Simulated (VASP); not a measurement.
Input of a VASP 6.6.1 run:

The input INCAR:

```
PREC = Accurate
ENCUT = 520
EDIFF = 1E-7
ISMEAR = -1
SIGMA = 0.05
LREAL = F
LASPH = T
NELM = 80
ALGO = Normal
ISIF = 2
LWAVE = F
LCHARG = F
GGA = PS
NBANDS = 32
```

File KPOINTS:

```
regular mesh
0
Gamma
  5 5 5
```

File POSCAR:

```
Ti3Cd
1.0
    4.0889866685      0.0000000000      0.0000000000
    0.0000000000      4.0889866685      0.0000000000
    0.0000000000      0.0000000000      4.0889866685
Ti Cd
3 1
Direct
    0.0000000000      0.5000000000      0.5000000000
    0.5000000000      0.0000000000      0.5000000000
    0.5000000000      0.5000000000      0.0000000000
    0.0000000000      0.0000000000      0.0000000000
```

Potentials or basis: VASP PAW PBE potentials, release 64 (Ti_sv, Cd).

Launch:

```sh
$ cat potpaw_PBE.64/Ti_sv/POTCAR potpaw_PBE.64/Cd/POTCAR > POTCAR
$ mpirun -np 1 vasp_std > vasp.out
```

Q: Estimate the pressure.

A: 0.1 GPa.

Q: Estimate the band gap on the k mesh.

A: Zero (bands 24 and 25 overlap by 0.25 eV).

Caveat: the PAW data sets were made with another functional, which shifts forces and pressure a little.

Run time: the PBEsol single point behind this (4 atoms in its input) took 31 s on one MPI rank of Intel Xeon 8259CL. The host was shared with other jobs, which can slow a run.
